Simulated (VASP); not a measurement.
Method: TPSS meta-GGA, VASP's PBE PAW potentials (set 64) (plane waves; VASP). For the first row: Settings: 520 eV cut-off, 16×16×16 Γ-centred mesh, first-order Methfessel-Paxton smearing of 0.10 eV, potentials Mo_sv.

```json
[
 {"system": "Mo (bcc)", "energy (eV/atom)": "-19.6278"},
 {"system": "Mo atom", "energy (eV/atom)": "-13.0210"}
]
```

Atoms are spin-polarised in a large box without symmetry, with the spin fixed by Hund's rule, and may not be in the lowest state of each functional; no zero-point energy is added.

The references average (1×(-13.0210))/1 = -13.0210 eV, so the cohesive energy is -13.0210 − (-19.6278) = 6.607 eV/atom. Measured: 6.840 eV/atom at 0 K (as given by Subrata Jana et al., The Journal of Chemical Physics (2018), arXiv:1807.00350; finite-temperature (and zero-point) corrections as in the cited sets).

The compound is Mo in the bcc structure.
